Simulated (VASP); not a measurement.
BeTe (zinc blende): computed properties

These are r2SCAN meta-GGA, VASP's PBE PAW potentials (set 64) (plane waves; VASP) values and carry that method's errors.

| Item | Result |
|---|---|
| space group | F-43m (216) |
| cell | a = b = c = 5.6625 Å, α = β = γ = 90.00° |
| volume per atom | 22.69 Å³/atom |
| band gap (over mesh and band path) | 2.37 eV |
| smallest direct gap (over mesh and band path) | 4.03 eV |
| band-edge character without spin-orbit coupling | indirect, Γ to X |
| band gap with spin-orbit coupling | 2.08 eV |
| density | 5.00 g/cm³ |
| mean ε∞ (independent particles) | 6.99 |

```
BeTe
1.0
    0.00000     2.83123     2.83123
    2.83123     0.00000     2.83123
    2.83123     2.83123     0.00000
Be Te
1 1
Direct
  0.00000   0.00000   0.00000
  0.25000   0.25000   0.25000
```

Measured: gap 2.80 eV (computed value off by -0.43 eV), as given by Das et al., (2018), arXiv:1807.05623; a 5.626 Å (computed value off by +0.6 %), as given by Fabio Bernardini et al., Physical review. B, Condensed matter (2000), arXiv:cond-mat/0007180. The calculation is for a static lattice, while the measured a holds thermal and zero-point effects, which are part of the difference. Unless said otherwise, spin-orbit coupling is left out, though it shifts the bands of the heavy elements here.

The compound is BeTe in the zinc blende structure. It was relaxed first. Symmetry was kept, so distortions that lower it aren't found.
